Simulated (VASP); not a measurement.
# What goes wrong when LaGe2Ru2 is relaxed with a bad input

Aim: see how common mistakes in a VASP relaxation show up, on LaGe2Ru2. The starting structure is a computed structure from the Materials Project. The first relaxation on each setting starts from this cell expanded by 3 % in volume.

Calculated with VASP 6.6.1; Kohn-Sham DFT with plane waves and PAW; PBEsol.

## 1. The structure

Symmetry: I4/mmm, No. 139, tetragonal system. Conventional cell: a = 4.309 Å, b = 4.309 Å, c = 10.141 Å, α = 90.00°, β = 90.00°, γ = 90.00°. Nearest to La lie 8 Ru at 3.33 Å and 10 Ge at 3.35 to 3.68 Å. Nearest to Ru lie 4 Ge at 2.44 Å and 4 Ru at 3.05 Å and 4 La at 3.33 Å. Nearest to Ge lie 4 Ru at 2.44 Å and 1 Ge at 2.79 Å and 5 La at 3.35 to 3.68 Å. Farther neighbours are not listed.

Structure file:

```xyz
5
Lattice="0.0000 -4.3089 0.0000 -4.3089 0.0000 0.0000 2.1544 -2.1544 -5.0707" Properties=species:S:1:pos:R:3 pbc="T T T"
La    0.0000    0.0000    0.0000
Ru   -2.1544   -4.3089   -2.5354
Ru    0.0000   -2.1544   -2.5354
Ge   -2.1544   -2.1544   -1.3926
Ge    0.0000   -4.3089   -3.6781
```

## 2. Reference relaxation

This run starts from the cell of an earlier relaxation, which isn't shown; the restart sets up the plane waves anew.

The input, INCAR:

```
SYSTEM = LaGe2Ru2
PREC = Accurate
ENCUT = 450
EDIFF = 1E-06
NELM = 100
ISMEAR = 1
SIGMA = 0.15
LREAL = .FALSE.
ALGO = Normal
GGA = PS
NBANDS = 41
LASPH = .TRUE.
LORBIT = 11
LWAVE = .FALSE.
LCHARG = .FALSE.
KPAR = 8
IBRION = 2
NSW = 50
ISIF = 3
EDIFFG = -0.006
```

The input, POSCAR:

```
LaGe2Ru2
1.0
    0.0000000000     -4.2706960468      0.0000000000
   -4.2706960468      0.0000000000      0.0000000000
    2.1353480234     -2.1353480234     -5.0199367770
La Ru Ge
1 2 2
Direct
    0.0000000000      0.0000000000      0.0000000000
    0.7500000000      0.7500000000      0.5000000000
    0.2500000000      0.2500000000      0.5000000000
    0.3654439729      0.6345560271      0.2691120543
    0.6345560271      0.3654439729      0.7308879457
```

The input, KPOINTS:

```
Automatic mesh
0
Gamma
8 8 8
0 0 0
```

Potentials, in the order of the species: La, Ru_pv and Ge_d (PBE family, release 64).

Command:

```bash
> mpirun -np 8 vasp_std
```

Log:

```text
[banner, memory and clock lines left out]
running    8 mpi-ranks, on    1 nodes
 distrk:  each k-point on    1 cores,    8 groups
 distr:  one band on    1 cores,    1 groups

 POSCAR found type information on POSCAR LaRuGe
 POSCAR found :  3 types and       5 ions
|                                                                             |
|           W    W    AA    RRRRR   N    N  II  N    N   GGGG   !!!           |
|           W    W   A  A   R    R  NN   N  II  NN   N  G    G  !!!           |
|           W    W  A    A  R    R  N N  N  II  N N  N  G       !!!           |
|           W WW W  AAAAAA  RRRRR   N  N N  II  N  N N  G  GGG   !            |
|           WW  WW  A    A  R   R   N   NN  II  N   NN  G    G                |
|           W    W  A    A  R    R  N    N  II  N    N   GGGG   !!!           |
|                                                                             |
|     For optimal performance we recommend to set                             |
|       NCORE = 2 up to number-of-cores-per-socket                            |
|     NCORE specifies how many cores store one orbital (NPAR=cpu/NCORE).      |
|     This setting can greatly improve the performance of VASP for DFT.       |
|     The default, NCORE=1 might be grossly inefficient on modern             |
|     multi-core architectures or massively parallel machines. Do your        |
|     Unfortunately you need to use the default for GW and RPA                |
|     calculations (for HF NCORE is supported but not extensively tested      |
|     yet).                                                                   |
|                                                                             |

|                                                                             |
|               ----> ADVICE to this user running VASP <----                  |
|                                                                             |
|     You enforced a specific xc type in the INCAR file but a different       |
|     [... a line on the potential file left out ...]
|     I HOPE YOU KNOW WHAT YOU ARE DOING!                                     |
|                                                                             |

 LDA part: xc-table for (Slater+PW92), standard interpolation
 POSCAR, INCAR and KPOINTS ok, starting setup
 FFT: planning ... GRIDC
 FFT: planning ... GRID_SOFT
 FFT: planning ... GRID
 WAVECAR not read
 entering main loop
       N       E                     dE             d eps       ncg     rms          rms(c)
DAV:   1     0.770287374388E+03    0.77029E+03   -0.28422E+04  6099   0.334E+03
DAV:   2     0.101393488834E+03   -0.66889E+03   -0.63144E+03  4870   0.779E+02
DAV:   3    -0.224599673877E+02   -0.12385E+03   -0.11772E+03  5180   0.231E+02
DAV:   4    -0.393202426734E+02   -0.16860E+02   -0.15931E+02  7667   0.757E+01
DAV:   5    -0.405148863670E+02   -0.11946E+01   -0.11583E+01  7877   0.192E+01    0.183E+01
DAV:   6    -0.398221203870E+02    0.69277E+00   -0.18039E+01  6928   0.200E+01    0.561E+00
DAV:   7    -0.390370219858E+02    0.78510E+00   -0.54816E+00  6980   0.138E+01    0.484E+00
DAV:   8    -0.389714848564E+02    0.65537E-01   -0.78739E-01  7948   0.505E+00    0.947E-01
DAV:   9    -0.389591350549E+02    0.12350E-01   -0.11821E-01  7412   0.238E+00    0.374E-01
DAV:  10    -0.389581623288E+02    0.97273E-03   -0.98780E-03  7636   0.613E-01    0.132E-01
DAV:  11    -0.389582613285E+02   -0.99000E-04   -0.14642E-03  8082   0.226E-01    0.494E-02
DAV:  12    -0.389583040412E+02   -0.42713E-04   -0.19613E-04  7948   0.738E-02    0.243E-02
DAV:  13    -0.389583259156E+02   -0.21874E-04   -0.84769E-05  7946   0.407E-02    0.136E-02
DAV:  14    -0.389583334954E+02   -0.75798E-05   -0.31712E-05  7148   0.183E-02    0.723E-03
DAV:  15    -0.389583356538E+02   -0.21584E-05   -0.20753E-05  7561   0.150E-02    0.224E-03
DAV:  16    -0.389583354642E+02    0.18962E-06   -0.29272E-06  6140   0.750E-03
   1 F= -.38958335E+02 E0= -.38958962E+02  d E =-.389583E+02
 curvature:   0.00 expect dE= 0.000E+00 dE for cont linesearch  0.000E+00
 trial: gam= 0.00000 g(F)=  0.376E-05 g(S)=  0.425E-04 ort = 0.000E+00 (trialstep = 0.100E+01)
 search vector abs. value=  0.463E-04
 bond charge predicted
       N       E                     dE             d eps       ncg     rms          rms(c)
DAV:   1    -0.389596556696E+02   -0.13200E-02   -0.23605E-02  6467   0.145E+00    0.297E-01
DAV:   2    -0.389590514008E+02    0.60427E-03   -0.12993E-02  7140   0.710E-01    0.178E-01
DAV:   3    -0.389583745984E+02    0.67680E-03   -0.28789E-03  6946   0.348E-01    0.504E-02
DAV:   4    -0.389583274124E+02    0.47186E-04   -0.41116E-04  7212   0.151E-01    0.200E-02
DAV:   5    -0.389583224938E+02    0.49186E-05   -0.47584E-05  7443   0.593E-02    0.142E-02
DAV:   6    -0.389583234539E+02   -0.96014E-06   -0.71097E-06  5692   0.198E-02
   2 F= -.38958323E+02 E0= -.38958953E+02  d E =0.120103E-04
 trial-energy change:    0.000012  1 .order    0.000020   -0.000046    0.000087
 step:   0.4404(harm=  0.3467)  dis= 0.00013  next Energy=   -38.958346 (dE=-0.109E-04)
 bond charge predicted
       N       E                     dE             d eps       ncg     rms          rms(c)
DAV:   1    -0.389587649710E+02   -0.44248E-03   -0.74072E-03  6438   0.811E-01    0.166E-01
DAV:   2    -0.389585813609E+02    0.18361E-03   -0.40788E-03  7124   0.399E-01    0.992E-02
DAV:   3    -0.389583671540E+02    0.21421E-03   -0.90193E-04  7036   0.195E-01    0.284E-02
DAV:   4    -0.389583503993E+02    0.16755E-04   -0.12529E-04  7252   0.848E-02    0.109E-02
DAV:   5    -0.389583478159E+02    0.25834E-05   -0.14001E-05  6802   0.325E-02    0.772E-03
DAV:   6    -0.389583460024E+02    0.18135E-05   -0.17930E-06  4564   0.111E-02    0.133E-03
DAV:   7    -0.389583459802E+02    0.22230E-07   -0.26833E-07  3635   0.723E-03
   3 F= -.38958346E+02 E0= -.38958974E+02  d E =-.105161E-04
 curvature:  -0.17 expect dE=-0.198E-06 dE for cont linesearch -0.357E-07
 trial: gam= 0.00000 g(F)=  0.653E-08 g(S)=  0.116E-05 ort =-0.312E-05 (trialstep = 0.888E+00)
 search vector abs. value=  0.116E-05
 reached required accuracy - stopping structural energy minimisation
```

It took 35 s on 8 MPI ranks of Intel Xeon 6975P-C (Granite Rapids), shared host; peak memory 2.8 GiB.

The logs omit lines about the potential files and the build; timing stands in the text.

OUTCAR, selected parts (step 2):

```text
ion  position               nearest neighbor table
   1  0.000  0.000  0.000-   2 3.30   2 3.30   3 3.30   3 3.30   2 3.30   3 3.30   2 3.30   3 3.30

  LATTYP: Found a body centered tetragonal cell.
 ALAT       =     4.2706960468
 C/A-ratio  =     2.3508752306

 Subroutine GETGRP returns: Found 16 space group operations
 (whereof 16 operations were pure point group operations)

The static configuration has the point symmetry D_4h.

 Found     59 irreducible k-points:

   k-points           NKPTS =     59   k-points in BZ     NKDIM =     59   number of bands    NBANDS=     41

   dimension x,y,z NGX =    30 NGY =   30 NGZ =   42
   dimension x,y,z NGXF=    60 NGYF=   60 NGZF=   84

   ENCUT  =  450.0 eV  33.07 Ry    5.75 a.u.   7.39  7.39 10.13*2*pi/ulx,y,z

   NELECT =      67.0000    total number of electrons

 k-points in reciprocal lattice and weights: Automatic mesh
   0.00000000  0.00000000  0.00000000       0.002
   0.12500000  0.00000000  0.00000000       0.016
   0.25000000  0.00000000  0.00000000       0.016
   0.37500000  0.00000000  0.00000000       0.016
   0.50000000  0.00000000  0.00000000       0.008
   0.12500000  0.12500000  0.00000000       0.008
   0.25000000  0.12500000  0.00000000       0.031
   0.37500000  0.12500000  0.00000000       0.031
   0.50000000  0.12500000  0.00000000       0.031
[...]
-0.12500000  0.12500000  0.37500000       0.008
   0.00000000  0.00000000  0.50000000       0.002

 average (electrostatic) potential at core
       1 -94.1227       2 -69.4718       3 -69.4718       4 -68.8829       5 -68.8829

 E-fermi :   9.4063

 k-point     1 :       0.0000    0.0000    0.0000
  band No.  band energies     occupation
    ...
     31       8.8610      2.00000
     32       8.8610      2.00000
     33       9.0192      2.00161
     34       9.1184      2.02059
     35       9.3234      1.79468
     36      10.5517     -0.00000
     37      11.3255     -0.00000
     38      11.3255     -0.00000
     39      12.0016     -0.00000
     40      12.1275     -0.00000
    ...

 k-point     2 :       0.1250    0.0000    0.0000
  band No.  band energies     occupation
    ...
     31       8.7353      2.00000
     32       8.8483      2.00000
     33       9.0288      2.00215
     34       9.1289      2.02525
     35       9.3810      1.28058
     36      10.6754     -0.00000
     37      11.2073     -0.00000
     38      11.3488     -0.00000
     39      12.0256     -0.00000
     40      12.1249     -0.00000
    ...

 k-point     3 :       0.2500    0.0000    0.0000
  band No.  band energies     occupation
    ...
     30       8.3305      2.00000
     31       8.4128      2.00000
     32       8.6486      2.00000
     33       8.6589      2.00000
     34       9.0605      2.00530
     35       9.9685     -0.00000
     36      10.6419     -0.00000
     37      11.3516     -0.00000
     38      11.4829     -0.00000
     39      12.1018     -0.00000
    ...

  Total        0.0069003      0.0069003     -0.0049770      0.0000000     -0.0000000     -0.0000000
  in kB        0.1208077      0.1208077     -0.0871357      0.0000000     -0.0000000     -0.0000000
  external PRESSURE =       0.0514932 kB  Pullay stress =       0.0000000 kB

  energy-cutoff  :      450.00
  volume of cell :       91.51
      direct lattice vectors                 reciprocal lattice vectors
     0.000000000 -4.269999612  0.000000000     0.000000000 -0.234192059  0.099619023
    -4.269999612  0.000000000  0.000000000    -0.234192059 -0.000000000 -0.099619023
     2.134999806 -2.134999806 -5.019121711     0.000000000 -0.000000000 -0.199238046

 POSITION                                       TOTAL-FORCE (eV/Angst)
 -----------------------------------------------------------------------------------
      0.00000     -0.00000      0.00000        -0.000000      0.000000      0.000000
     -2.13500     -4.27000     -2.50956        -0.000000      0.000000     -0.000000
      0.00000     -2.13500     -2.50956        -0.000000     -0.000000      0.000000
     -2.13500     -2.13500     -1.35084         0.000000     -0.000000     -0.000260
     -0.00000     -4.27000     -3.66828         0.000000      0.000000      0.000260
 -----------------------------------------------------------------------------------
    total drift:                                0.000000     -0.000000     -0.000000

  FREE ENERGIE OF THE ION-ELECTRON SYSTEM (eV)
  ---------------------------------------------------
  free  energy   TOTEN  =       -38.9583459802 eV

  energy  without entropy=      -38.9602296454  energy(sigma->0) =      -38.95897387

 reached required accuracy - stopping structural energy minimisation

 total charge
# of ion       s       p       d       f       tot
--------------------------------------------------
    1        2.042   5.630   0.715   0.147   8.533
    2        0.330   6.243   6.182   0.000  12.754
    3        0.330   6.243   6.182   0.000  12.754
    4        1.122   1.330  10.108   0.000  12.560
    5        1.122   1.330  10.108   0.000  12.560
--------------------------------------------------
tot          4.945  20.776  33.293   0.147  59.161

[... 3 further parts left out ...]
```

This run has no spin polarisation. Its electron count is odd, so without a moment it is a metal by construction. The PAW data sets were made with PBE, which is usual practice but a small mismatch for other functionals. The run keeps the 16 symmetry operations of its start, so it cannot find a distortion of lower symmetry.

The reference relaxation ends at 18.303 Å³ an atom.

## 3. Relaxation with a cutoff far too low

A slip made on purpose: a cutoff far too low. Against step 2 the input has PREC = Normal and ENCUT = 170 (also changed: NELM).

Edit INCAR of step 2 so:

```diff
@@ -1,6 +1,6 @@
 SYSTEM = LaGe2Ru2
-PREC = Accurate
-ENCUT = 450
+PREC = Normal
+ENCUT = 170
 EDIFF = 1E-06
-NELM = 100
+NELM = 60
 ISMEAR = 1
```

The input, POSCAR:

```
LaGe2Ru2
1.0
    0.0000000000     -4.3515421274      0.0000000000
   -4.3515421274      0.0000000000      0.0000000000
    2.1757710637     -2.1757710637     -5.1209439510
La Ru Ge
1 2 2
Direct
    0.0000000000      0.0000000000      0.0000000000
    0.7500000000      0.7500000000      0.5000000000
    0.2500000000      0.2500000000      0.5000000000
    0.3626779000      0.6373221000      0.2746442000
    0.6373221000      0.3626779000      0.7253558000
```

KPOINTS is that of step 2.

Command:

```bash
> mpirun -np 8 vasp_std
```

Log:

```text
[banner, memory and clock lines left out]
running    8 mpi-ranks, on    1 nodes
[...]
[... a notice as in an earlier step ...]

 [... a notice as in an earlier step ...]

 LDA part: xc-table for (Slater+PW92), standard interpolation
 POSCAR, INCAR and KPOINTS ok, starting setup
[...]
entering main loop
       N       E                     dE             d eps       ncg     rms          rms(c)
DAV:   1     0.440538127838E+03    0.44054E+03   -0.19661E+04  5351   0.103E+03
DAV:   2     0.259528360174E+02   -0.41459E+03   -0.39105E+03  5004   0.345E+02
DAV:   3    -0.210036712359E+02   -0.46957E+02   -0.45044E+02  6714   0.907E+01
DAV:   4    -0.228202782196E+02   -0.18166E+01   -0.17902E+01  7328   0.170E+01
[...]
DAV:  12    -0.178879857376E+02    0.12047E-03   -0.55871E-04  6524   0.102E-01    0.153E-02
DAV:  13    -0.178879890607E+02   -0.33231E-05   -0.91785E-05  7780   0.338E-02    0.863E-03
DAV:  14    -0.178879882890E+02    0.77168E-06   -0.73792E-06  5740   0.102E-02
[...]
|     E        R   R    R   R    O     O  R   R                               |
|     E        R    R   R    R   O     O  R    R      ###     ###     ###     |
|     EEEEEEE  R     R  R     R  OOOOOOO  R     R     ###     ###     ###     |
|                                                                             |
|     Orbital orthonormalization failed in the inversion of matrix            |
|     LAPACK: Routine ZPOTRF failed! kpoint: 1 spin: 1                        |
|                                                                             |
|     Possible solutions for this issue are:                                  |
|     - Please check whether the atoms are too close to each other.           |
|     - Decreasing POTIM might help during relaxations or MDs.                |
|     - Deleting CHGCAR or WAVECAR if incompatible with the structure.        |
|     - Try calculating without symmetrizing (ISYM = 0 or ISYM = -1).         |
|     - As last resort: using a different PAW for some of the atoms.          |
|                                                                             |
|       ---->  I REFUSE TO CONTINUE WITH THIS SICK JOB ... BYE!!! <----       |
|                                                                             |

1
1
1
1
1
1
1
1
```

Wall time 11 s (8 MPI ranks).

VASP stopped with this message: “Orbital orthonormalization failed in the inversion of matrix LAPACK: Routine ZPOTRF failed! kpoint: 1 spin: 1”.

## 4. Relaxation with too few ionic steps

A slip made on purpose: too few ionic steps. Against step 2 the input has NSW = 2 (also changed: NELM).

Edit INCAR of step 3 so:

```diff
@@ -1,4 +1,4 @@
 SYSTEM = LaGe2Ru2
-PREC = Normal
-ENCUT = 170
+PREC = Accurate
+ENCUT = 450
 EDIFF = 1E-06
@@ -17,3 +17,3 @@
 IBRION = 2
-NSW = 50
+NSW = 2
 ISIF = 3
```

POSCAR is that of step 3.

KPOINTS is that of step 3.

Command:

```bash
> mpirun -np 8 vasp_std
```

Log:

```text
[... set-up lines as in an earlier step ...]
 entering main loop
       N       E                     dE             d eps       ncg     rms          rms(c)
DAV:   1     0.780332559134E+03    0.78033E+03   -0.28511E+04  6001   0.329E+03
DAV:   2     0.104753267107E+03   -0.67558E+03   -0.63932E+03  4862   0.783E+02
DAV:   3    -0.213309922871E+02   -0.12608E+03   -0.11945E+03  5103   0.233E+02
DAV:   4    -0.389642788155E+02   -0.17633E+02   -0.16726E+02  7703   0.764E+01
[...]
DAV:  14    -0.388431181589E+02   -0.91118E-05   -0.39934E-05  7108   0.212E-02    0.722E-03
DAV:  15    -0.388431202201E+02   -0.20612E-05   -0.16078E-05  7665   0.146E-02    0.340E-03
DAV:  16    -0.388431201252E+02    0.94895E-07   -0.67728E-06  6932   0.965E-03
   1 F= -.38843120E+02 E0= -.38843657E+02  d E =-.388431E+02
[...]
N       E                     dE             d eps       ncg     rms          rms(c)
DAV:   1    -0.558595514256E+02   -0.17016E+02   -0.29635E+02  6148   0.148E+02    0.427E+01
DAV:   2    -0.442749991109E+02    0.11585E+02   -0.12784E+02  6854   0.804E+01    0.173E+01
DAV:   3    -0.395082159227E+02    0.47668E+01   -0.23196E+01  7912   0.365E+01    0.692E+00
DAV:   4    -0.387601000310E+02    0.74812E+00   -0.34353E+00  7731   0.117E+01    0.440E+00
[...]
DAV:  13    -0.386327556558E+02   -0.10187E-04   -0.10450E-04  6065   0.367E-02    0.477E-03
DAV:  14    -0.386327565252E+02   -0.86948E-06   -0.12366E-05  7254   0.180E-02    0.392E-03
DAV:  15    -0.386327567230E+02   -0.19775E-06   -0.16106E-06  5360   0.652E-03
   2 F= -.38632757E+02 E0= -.38633443E+02  d E =0.210363E+00
 trial-energy change:    0.210363  1 .order    0.252789   -0.552191    1.057768
 step:   0.3802(harm=  0.3430)  dis= 0.00363  next Energy=   -38.950436 (dE=-0.107E+00)
```

Run time: 49 s. Hardware: 8 MPI ranks; peak memory 2.8 GiB.

Parts of OUTCAR (step 4):

```text
  Total        9.0229326      9.0229326      6.2695189      0.0000000      0.0000000      0.0000000
  in kB      169.4847051    169.4847051    117.7652107      0.0000000      0.0000000      0.0000000
  external PRESSURE =     152.2448736 kB  Pullay stress =       0.0000000 kB

 POSITION                                       TOTAL-FORCE (eV/Angst)
 -----------------------------------------------------------------------------------
     -0.00000     -0.00000      0.00000        -0.000000     -0.000000      0.000000
     -2.07930     -4.15860     -2.46606        -0.000000      0.000000      0.000000
      0.00000     -2.07930     -2.46606         0.000000     -0.000000     -0.000000
     -2.07930     -2.07930     -1.36376         0.000000     -0.000000      1.387822
      0.00000     -4.15860     -3.56835        -0.000000      0.000000     -1.387822
 -----------------------------------------------------------------------------------
    total drift:                                0.000000     -0.000000     -0.000000

  FREE ENERGIE OF THE ION-ELECTRON SYSTEM (eV)
  ---------------------------------------------------
  free  energy   TOTEN  =       -38.6327567230 eV

  energy  without entropy=      -38.6348151299  energy(sigma->0) =      -38.63344286

[... 1 part as in an earlier step ...]

[... 2 further parts left out ...]
[key lines of the parts left out:]
E-fermi :  10.3404
```

The relaxation used up its 2 ionic steps (NSW) before forces and stress met EDIFFG.

(Continued in part 2 of 2.)

[Lines on the potential files, build, host, timing and source positions are cut from VASP's logs without a mark.]

[Logs are printed without paths, hosts, clocks, repeated set-up lines and the standing remarks that a program may print on its own settings, such as how far it seeks lower states.]

[Hosts, paths, dates, database ids (printed as entryN), source tags and the programs' standing remarks are cut or masked in the printed files.]
